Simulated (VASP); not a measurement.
# LiHfSe2 (P-3m1) in VASP: notebook

The runs below take LiHfSe2 through single point, with r2SCAN.

Program: VASP 6.6.1. These are calculated values, not measurements. Logs are shortened: lines on timing, memory, paths and dates and some standing lists are left out, and cuts for length are marked.

### 1 The cell of the first run

Symmetry: P-3m1, No. 164, trigonal system. Conventional cell: a = 3.706 Å, b = 3.706 Å, c = 6.600 Å, α = 90.00°, β = 90.00°, γ = 120.00°. Within 3.8 Å of Li (site symmetry -3m) lie 6 Se at 2.71 Å and 2 Hf at 3.30 Å and 6 Li at 3.71 Å. Within 3.8 Å of Hf (site symmetry -3m) lie 6 Se at 2.70 Å and 2 Li at 3.30 Å and 6 Hf at 3.71 Å. Within 4.0 Å of Se (site symmetry 3m) lie 3 Hf at 2.70 Å and 3 Li at 2.71 Å and 12 Se at 3.71 to 3.95 Å.

### 2 Single point, r2SCAN

File POSCAR:

```
LiHfSe2
1.0
    3.7059775200      0.0000000000      0.0000000000
   -1.8529887600      3.2094706782      0.0000000000
    0.0000000000      0.0000000000      6.5995639700
Li Hf Se
1 1 2
Direct
    0.0000000000      0.0000000000      0.5000000000
    0.0000000000      0.0000000000      0.0000000000
    0.3333333333      0.6666666667      0.2483033900
    0.6666666667      0.3333333333      0.7516966100
```

File INCAR.step1:

```
SYSTEM = LiHfSe2
PREC     = Accurate       ! precision mode
ENCUT    = 830            ! plane-wave cutoff, eV
ISMEAR   = 0              ! smearing method
SIGMA    = 0.5            ! smearing width, eV
LREAL    = .False.        ! projectors in reciprocal space
LASPH    = .True.         ! aspherical terms in the spheres
NELM     = 120            ! most SCF steps
NBANDS   = 20             ! bands
GGA      = PE             ! functional
ALGO     = Normal         ! electronic algorithm
EDIFF    = 1E-5           ! SCF threshold, eV
LWAVE    = .True.         ! write WAVECAR
LCHARG   = .False.        ! write CHGCAR
GGA_COMPAT= .False.
```

File INCAR.step2:

```
SYSTEM = LiHfSe2
PREC     = Accurate       ! precision mode
ENCUT    = 830            ! plane-wave cutoff, eV
EDIFF    = 1E-6           ! SCF threshold, eV
ISMEAR   = 0              ! smearing method
SIGMA    = 0.5            ! smearing width, eV
LREAL    = .False.        ! projectors in reciprocal space
LASPH    = .True.         ! aspherical terms in the spheres
NELM     = 120            ! most SCF steps
ALGO     = Normal         ! electronic algorithm
ISIF     = 2              ! what is computed and relaxed
LWAVE    = .False.        ! write WAVECAR
LCHARG   = .False.        ! write CHGCAR
METAGGA  = R2SCAN         ! meta-GGA
LMIXTAU  = .True.       
NBANDS   = 20             ! bands
ISTART   = 1            
GGA_COMPAT= .False.
```

File KPOINTS:

```
Automatic mesh
0
Gamma
  7 7 3
  0 0 0
```

Potentials or basis: VASP PAW PBE potentials, release 64 (Li_sv, Hf_pv, Se).

On the command line:

```console
$ cat potpaw_PBE.64/Li_sv/POTCAR potpaw_PBE.64/Hf_pv/POTCAR potpaw_PBE.64/Se/POTCAR > POTCAR
$ cp INCAR.step1 INCAR
$ mpirun -np 1 vasp_std > vasp.out
$ cp INCAR.step2 INCAR
$ mpirun -np 1 vasp_std > vasp.out
```

OUTCAR:

```text
SYSTEM = LiHfSe2
   PREC = Accurate
   ENCUT = 830
   EDIFF = 1E-6
   ISMEAR = 0
   LREAL = .False.
   LASPH = .True.
   NELM = 120
   ISIF = 2
   METAGGA = R2SCAN
   ISTART = 1

 ion  position               nearest neighbor table
   1  0.000  0.000  0.500-
   2  0.000  0.000  0.000-   3 2.70   4 2.70   4 2.70   3 2.70   4 2.70   3 2.70
   3  0.333  0.667  0.248-   2 2.70   2 2.70   2 2.70
   4  0.667  0.333  0.752-   2 2.70   2 2.70   2 2.70

  LATTYP: Found a hexagonal cell.
 ALAT       =     3.7059775200
 C/A-ratio  =     1.7807889914

  Lattice vectors:

 A1 = (   3.7059775200,   0.0000000000,   0.0000000000)
 A2 = (  -1.8529887600,   3.2094706782,   0.0000000000)
 A3 = (   0.0000000000,   0.0000000000,   6.5995639700)

Analysis of symmetry for initial positions (statically):
=====================================================================
 Subroutine PRICEL returns:
 Original cell was already a primitive cell.

 Routine SETGRP: Setting up the symmetry group for a
 hexagonal supercell.

 Subroutine GETGRP returns: Found 12 space group operations
 (whereof 12 operations were pure point group operations)
 out of a pool of 24 trial point group operations.

The static configuration has the point symmetry D_3d.

Analysis of symmetry for dynamics (positions and initial velocities):
=====================================================================
 Subroutine PRICEL returns:
 Original cell was already a primitive cell.

 Routine SETGRP: Setting up the symmetry group for a
 hexagonal supercell.

 Subroutine GETGRP returns: Found 12 space group operations
 (whereof 12 operations were pure point group operations)
 out of a pool of 24 trial point group operations.

The dynamic configuration has the point symmetry D_3d.

 Subroutine INISYM returns: Found 12 space group operations
 (whereof 12 operations are pure point group operations),
 and found     1 'primitive' translations

----------------------------------------------------------------------------------------

                                     Primitive cell

  volume of cell :      78.4967

  direct lattice vectors                    reciprocal lattice vectors
     3.705977520  0.000000000  0.000000000     0.269834340  0.155788929  0.000000000
    -1.852988760  3.209470678  0.000000000     0.000000000  0.311577858  0.000000000
[... 82 lines left out ...]
   ENCUT  =  830.0 eV  61.00 Ry    7.81 a.u.   8.71  8.71 15.50*2*pi/ulx,y,z
   NELM   =    120;   NELMIN=  2; NELMDL=  0     # of ELM steps
   EDIFF  = 0.1E-05   stopping-criterion for ELM
   LREAL  =      F    real-space projection
   EDIFFG = 0.1E-04   stopping-criterion for IOM
   NSW    =      0    number of steps for IOM
   IBRION =     -1    ionic relax: 0-MD 1-quasi-New 2-CG
   NFREE  =      0    steps in history (QN), initial steepest desc. (CG)
   ISIF   =      2    stress and relaxation
   ISYM   =      2    0-nonsym 1-usesym 2-fastsym
   POTIM  = 0.5000    time-step for ionic-motion
   TEBEG  =    0.0;   TEEND  =   0.0 temperature during run
   PSTRESS=    0.0 pullay stress
   NELECT =      25.0000    total number of electrons
   NUPDOWN=      -1.0000    fix difference up-down
   EMIN   =  10.00;   EMAX   =-10.00  energy-range for DOS
   EFERMI =   0.00;   METHOD = LEGACY
   ISMEAR =     0;   SIGMA  =   0.50  broadening in eV -4-tet -1-fermi 0-gaus
   EFERMI_NEDOS =   21; number of points for ismear=-14 and -15
   IALGO  =     38    algorithm
   IMIX   =      4    mixing-type and parameters
     AMIX     =   0.40;   BMIX     =  1.00
     AMIX_MAG =   1.60;   BMIX_MAG =  1.00
  volume/ion in A,a.u.               =      19.62       132.43
  Fermi-wavevector in a.u.,A,eV,Ry     =   1.117989  2.112694 17.005926  1.249900
  Thomas-Fermi vector in A             =   2.254617
   LORBIT       =      0    0 simple, 1 ext, 2 COOP (PROOUT), +10 PAW based schemes
   METAGGA = R2SCAN    functional components
   LHFCALC =     F    Hartree Fock is set to
   AEXX    =    0.0000 exact exchange contribution
   IVDW    =     0    specifies the selected vdW correction
   LEPSILON=     F    determine dielectric tensor
   LRPA    =     F    only Hartree local field effects (RPA)
 non-spin polarized calculation
 Gauss-broadening in eV      SIGMA  =   0.50
  energy-cutoff  :      830.00
  volume of cell :       78.50
 maximum number of plane-waves:      4283
 NGX is ok and might be reduce to    36
   NGX = 17   NGY = 17   NGZ = 31

 number of electron      24.9999996 magnetization

 Free energy of the ion-electron system (eV)
  ---------------------------------------------------
  ext. energy  EPLUGINS =         0.00000000
  ---------------------------------------------------
  free energy    TOTEN  =       -82.17483139 eV

  energy without entropy =      -82.00531307  energy(sigma->0) =      -82.09007223

 E-fermi :   5.2998     XC(G=0): -10.4597

 val. band max:        5.0651869251   @ k =  -0.1429   0.4286   0.3333
 cond. band min:       5.3499213702   @ k =   0.1429  -0.0000   0.0000
 fundamental gap:      0.2847344450
 Fermi energy:         5.2997886788

 k-point     1 :       0.0000    0.0000    0.0000
  band No.  band energies     occupation
      1     -43.6233      2.00000
      2     -27.8868      2.00000
      3     -27.8868      2.00000
      4     -27.8856      2.00000
      5     -10.4440      2.00000
      6      -9.2805      2.00000
[... 449 lines left out ...]
     19      10.8306      0.00000
     20      11.6110      0.00000

------------------------ aborting loop because EDIFF is reached ----------------------------------------

  FORCE on cell =-STRESS in cart. coord.  units (eV):
  Direction    XX          YY          ZZ          XY          YZ          ZX
  --------------------------------------------------------------------------------------
  -------------------------------------------------------------------------------------
  Total        0.1594089      0.1594089      0.1685474     -0.0000000     -0.0000000      0.0000000
  in kB        3.2536574      3.2536574      3.4401810     -0.0000000     -0.0000000      0.0000000
  external PRESSURE =       3.3158319 kB  Pullay stress =       0.0000000 kB

 VOLUME and BASIS-vectors are now :
 -----------------------------------------------------------------------------
  energy-cutoff  :      830.00
  volume of cell :       78.50
      direct lattice vectors                 reciprocal lattice vectors
     3.705977520  0.000000000  0.000000000     0.269834340  0.155788929  0.000000000
    -1.852988760  3.209470678  0.000000000     0.000000000  0.311577858  0.000000000
     0.000000000  0.000000000  6.599563970     0.000000000  0.000000000  0.151525162

 POSITION                                       TOTAL-FORCE (eV/Angst)
 -----------------------------------------------------------------------------------
      0.00000      0.00000      3.29978         0.000000      0.000000      0.000000
      0.00000      0.00000      0.00000         0.000000      0.000000      0.000000
     -0.00000      2.13965      1.63869        -0.000000     -0.000000     -0.006510
      1.85299      1.06982      4.96087         0.000000      0.000000      0.006510
 -----------------------------------------------------------------------------------
    total drift:                               -0.000000     -0.000000      0.000000

  FREE ENERGIE OF THE ION-ELECTRON SYSTEM (eV)
  ---------------------------------------------------
  free  energy   TOTEN  =       -82.1748313916 eV

  energy  without entropy=      -82.0053130661  energy(sigma->0) =      -82.09007223
```

OUTCAR.step1:

```text
SYSTEM = LiHfSe2
   PREC = Accurate
   ENCUT = 830
   ISMEAR = 0
   LREAL = .False.
   LASPH = .True.
   NELM = 120
[... 682 lines left out ...]
      0.00000      0.00000      0.00000         0.000000      0.000000      0.000000
     -0.00000      2.13965      1.63869        -0.000000      0.000000      0.209291
      1.85299      1.06982      4.96087         0.000000     -0.000000     -0.209291
 -----------------------------------------------------------------------------------
    total drift:                               -0.000000     -0.000000      0.000000

  FREE ENERGIE OF THE ION-ELECTRON SYSTEM (eV)
  ---------------------------------------------------
  free  energy   TOTEN  =       -24.1144528374 eV

  energy  without entropy=      -23.9422429022  energy(sigma->0) =      -24.02834787
```

OSZICAR.step1:

```text
N       E                     dE             d eps       ncg     rms          rms(c)
DAV:   1     0.139914038823E+03    0.13991E+03   -0.15033E+04   800   0.162E+03
DAV:   2    -0.137617399817E+02   -0.15368E+03   -0.14950E+03  1008   0.309E+02
DAV:   3    -0.247949873383E+02   -0.11033E+02   -0.10936E+02  1332   0.581E+01
DAV:   4    -0.251797051289E+02   -0.38472E+00   -0.38235E+00  1168   0.951E+00
DAV:   5    -0.251985441570E+02   -0.18839E-01   -0.18837E-01  1168   0.165E+00    0.394E+01
DAV:   6    -0.241670425369E+02    0.10315E+01   -0.28538E+00   868   0.733E+00    0.289E+01
DAV:   7    -0.241420748479E+02    0.24968E-01   -0.84480E-01   928   0.488E+00    0.235E+00
DAV:   8    -0.241158708722E+02    0.26204E-01   -0.10676E-01   912   0.168E+00    0.126E+00
DAV:   9    -0.241144335072E+02    0.14374E-02   -0.17523E-02  1016   0.723E-01    0.804E-01
DAV:  10    -0.241144367279E+02   -0.32208E-05   -0.12609E-03  1020   0.176E-01    0.134E-01
DAV:  11    -0.241144604451E+02   -0.23717E-04   -0.35374E-05  1056   0.340E-02    0.125E-01
DAV:  12    -0.241144528374E+02    0.76076E-05   -0.35828E-05   948   0.292E-02
   1 F= -.24114453E+02 E0= -.24028348E+02  d E =-.172210E+00
```

It took 4.9 min on 1 thread of Intel Xeon Platinum 8259CL at 2.50GHz (Skylake/Cascade Lake), shared host; peak memory 0.34 GiB.

What came out:

```yaml
Free_energy: -82.1748 eV
Pressure: 0.3 GPa
Largest_force: 0.007 eV/Å
Band_gap_on_the_k_mesh: zero (an odd number of electrons rules out a gap without spin polarisation)
```

Forces on the atoms (eV/Å):
```
Li   0.000  0.000  0.000
Hf   0.000  0.000  0.000
Se   0.000  0.000 -0.007
Se   0.000  0.000  0.007
```

Levels at points of the mesh, in eV from the Fermi level:
```tsv
k point	band 10	band 11	band 12	band 13	band 14	band 15
(0.00, 0.00, 0.00)	-2.67	-1.85	-1.85	0.12	0.62	0.62
```

Caveat: so wide a smearing shifts energies and pressures; the PAW data sets were made with another functional, which shifts forces and pressure a little; spin-orbit coupling is left out, which moves the levels of the heavy elements; an odd number of electrons without spin polarisation forces a metal; a magnetic or distorted state may lie lower.

### 3 Single point, r2SCAN

POSCAR is that of step 2.

File INCAR.step1:

```
  ALGO = Normal
  EDIFF = 1E-5
  ENCUT = 830
  GGA = PE
  GGA_COMPAT = False
  ISMEAR = 0
  LASPH = True
  LCHARG = False
  LREAL = False
  LWAVE = True
  NBANDS = 20
  NELM = 120
  PREC = Accurate
  SIGMA = 0.3
```

File INCAR.step2:

```
  ALGO = Normal
  EDIFF = 1E-6
  ENCUT = 830
  GGA_COMPAT = False
  ISIF = 2
  ISMEAR = 0
  ISTART = 1
  LASPH = True
  LCHARG = False
  LMIXTAU = True
  LREAL = False
  LWAVE = False
  METAGGA = R2SCAN
  NBANDS = 20
  NELM = 120
  PREC = Accurate
  SIGMA = 0.3
```

File KPOINTS:

```
k-points
0
Gamma
  7 7 3
```

Potentials or basis: VASP PAW PBE potentials, release 64 (Li_sv, Hf_pv, Se).

On the command line:

```console
$ cat potpaw_PBE.64/Li_sv/POTCAR potpaw_PBE.64/Hf_pv/POTCAR potpaw_PBE.64/Se/POTCAR > POTCAR
$ cp INCAR.step1 INCAR
$ mpirun -np 1 vasp_std > vasp.out
$ cp INCAR.step2 INCAR
$ mpirun -np 1 vasp_std > vasp.out
```

It took 4.4 min on 1 thread of Intel Xeon Platinum 8259CL at 2.50GHz (Skylake/Cascade Lake), shared host; peak memory 0.34 GiB.

Results (log left out):

| Quantity | Value |
| --- | --- |
| Free energy | -82.1183 eV |
| Pressure | 0.2 GPa |
| Largest force | 0.003 eV/Å |
| Band gap on the k mesh | zero (an odd number of electrons rules out a gap without spin polarisation) |

Forces on the atoms (eV/Å):
```
Li   0.000  0.000  0.000
Hf   0.000  0.000  0.000
Se   0.000  0.000 -0.003
Se   0.000  0.000  0.003
```

Stress tensor (GPa, compression positive):
```
0.10 0.00 0.00
0.00 0.10 0.00
0.00 0.00 0.35
```

Levels at points of the mesh, in eV from the Fermi level:
```tsv
k point	band 9	band 10	band 11	band 12	band 13	band 14	band 15	band 16
(0.00, 0.00, 0.00)	-3.93	-2.69	-1.87	-1.87	0.09	0.59	0.59	2.92
```

Caveat: so wide a smearing shifts energies and pressures; the PAW data sets were made with another functional, which shifts forces and pressure a little; spin-orbit coupling is left out, which moves the levels of the heavy elements; an odd number of electrons without spin polarisation forces a metal; a magnetic or distorted state may lie lower.

### 4 Single point, r2SCAN

POSCAR is that of step 3.

File INCAR.step1:

```
SYSTEM = LiHfSe2
ALGO = Normal
EDIFF = 1E-5
ENCUT = 830
GGA = PE
GGA_COMPAT = .False.
ISMEAR = 0
LASPH = .True.
LCHARG = .False.
LREAL = .False.
LWAVE = .True.
NBANDS = 20
NELM = 120
PREC = Accurate
SIGMA = 0.2
```

File INCAR.step2:

```
SYSTEM = LiHfSe2
ALGO = Normal
EDIFF = 1E-6
ENCUT = 830
GGA_COMPAT = .False.
ISIF = 2
ISMEAR = 0
ISTART = 1
LASPH = .True.
LCHARG = .False.
LMIXTAU = .True.
LREAL = .False.
LWAVE = .False.
METAGGA = R2SCAN
NBANDS = 20
NELM = 120
PREC = Accurate
SIGMA = 0.2
```

File KPOINTS:

```
k-points
0
Gamma
  7 7 3
  0 0 0
```

On the command line:

```console
$ cat potpaw_PBE.64/Li_sv/POTCAR potpaw_PBE.64/Hf_pv/POTCAR potpaw_PBE.64/Se/POTCAR > POTCAR
$ cp INCAR.step1 INCAR
$ mpirun -np 1 vasp_std > vasp.out
$ cp INCAR.step2 INCAR
$ mpirun -np 1 vasp_std > vasp.out
```

Wall time 4 min (1 thread of Intel Xeon Platinum 8259CL at 2.50GHz (Skylake/Cascade Lake), shared host); peak memory 0.35 GiB.

It converged, with:

| Quantity | Value |
| --- | --- |
| Free energy | -82.0990 eV |
| Pressure | 0.1 GPa |
| Band gap on the k mesh | zero (an odd number of electrons rules out a gap without spin polarisation) |

Stress tensor (GPa, compression positive):
```
0.00 0.00 0.00
0.00 0.00 0.00
0.00 0.00 0.38
```

Levels at points of the mesh, in eV from the Fermi level:
| k point | band 9 | band 10 | band 11 | band 12 | band 13 | band 14 | band 15 | band 16 |
| --- | --- | --- | --- | --- | --- | --- | --- | --- |
| (0.00, 0.00, 0.00) | -3.95 | -2.72 | -1.89 | -1.89 | 0.06 | 0.57 | 0.57 | 2.89 |

Caveat: the PAW data sets were made with another functional, which shifts forces and pressure a little; spin-orbit coupling is left out, which moves the levels of the heavy elements; an odd number of electrons without spin polarisation forces a metal; a magnetic or distorted state may lie lower.

### 5 Single point, r2SCAN

POSCAR is that of step 4.

File INCAR.step1:

```
PREC = Accurate
ENCUT = 830
ISMEAR = 0
SIGMA = 0.1
LREAL = F
LASPH = T
NELM = 120
NBANDS = 20
GGA = PE
ALGO = Normal
EDIFF = 1E-5
LWAVE = T
LCHARG = F
GGA_COMPAT = F
```

File INCAR.step2:

```
PREC = Accurate
ENCUT = 830
EDIFF = 1E-6
ISMEAR = 0
SIGMA = 0.1
LREAL = F
LASPH = T
NELM = 120
ALGO = Normal
ISIF = 2
LWAVE = F
LCHARG = F
METAGGA = R2SCAN
LMIXTAU = T
NBANDS = 20
ISTART = 1
GGA_COMPAT = F
```

File KPOINTS:

```
Automatic mesh
0
Gamma
  7 7 3
```

On the command line:

```console
$ cat potpaw_PBE.64/Li_sv/POTCAR potpaw_PBE.64/Hf_pv/POTCAR potpaw_PBE.64/Se/POTCAR > POTCAR
$ cp INCAR.step1 INCAR
$ mpirun -np 1 vasp_std > vasp.out
$ cp INCAR.step2 INCAR
$ mpirun -np 1 vasp_std > vasp.out
```

Wall time 4.1 min (1 thread of Intel Xeon Platinum 8259CL at 2.50GHz (Skylake/Cascade Lake), shared host); peak memory 0.34 GiB.

It converged, with:

* Free energy: -82.0844 eV
* Pressure: 0.1 GPa
* Largest force: 0.009 eV/Å
* Band gap on the k mesh: zero (an odd number of electrons rules out a gap without spin polarisation)

Forces on the atoms (eV/Å):
```
Li   0.000  0.000  0.000
Hf   0.000  0.000  0.000
Se   0.000  0.000  0.009
Se   0.000  0.000 -0.009
```

Stress tensor (GPa, compression positive):
```
-0.07  0.00  0.00
 0.00 -0.07  0.00
 0.00  0.00  0.45
```

Levels at points of the mesh, in eV from the Fermi level:
```
           k point  band 10  band 11  band 12  band 13  band 14  band 15
(0.00, 0.00, 0.00)    -2.75    -1.93    -1.93     0.02     0.53     0.53
```

Caveat: the PAW data sets were made with another functional, which shifts forces and pressure a little; spin-orbit coupling is left out, which moves the levels of the heavy elements; an odd number of electrons without spin polarisation forces a metal; a magnetic or distorted state may lie lower.

### 6 Summary

| smearing | gap on the mesh (eV) | pressure (GPa) | largest force (eV/Å) |
| --- | --- | --- | --- |
| gaussian 0.5 eV | none | 0.3 | 0.01 |
| gaussian 0.3 eV | none | 0.2 | - |
| gaussian 0.2 eV | none | 0.1 | - |
| gaussian 0.1 eV | none | 0.1 | 0.01 |

Alike in all rows: task single point; level r2SCAN; potentials or basis VASP PAW PBE potentials, release 64 (Li_sv, Hf_pv, Se); no spin polarisation; cell as given; k mesh 7 × 7 × 3; cutoff (eV) 830.

Caveats: the PAW data sets were made with another functional, which shifts forces and pressure a little; spin-orbit coupling is left out, which moves the levels of the heavy elements; an odd number of electrons without spin polarisation forces a metal; a magnetic or distorted state may lie lower; so wide a smearing shifts energies and pressures (at least some runs).

Absolute energies hang on the potentials; compare differences alone.

The gap in the log of VASP goes by the Fermi energy; the results here count the filled bands.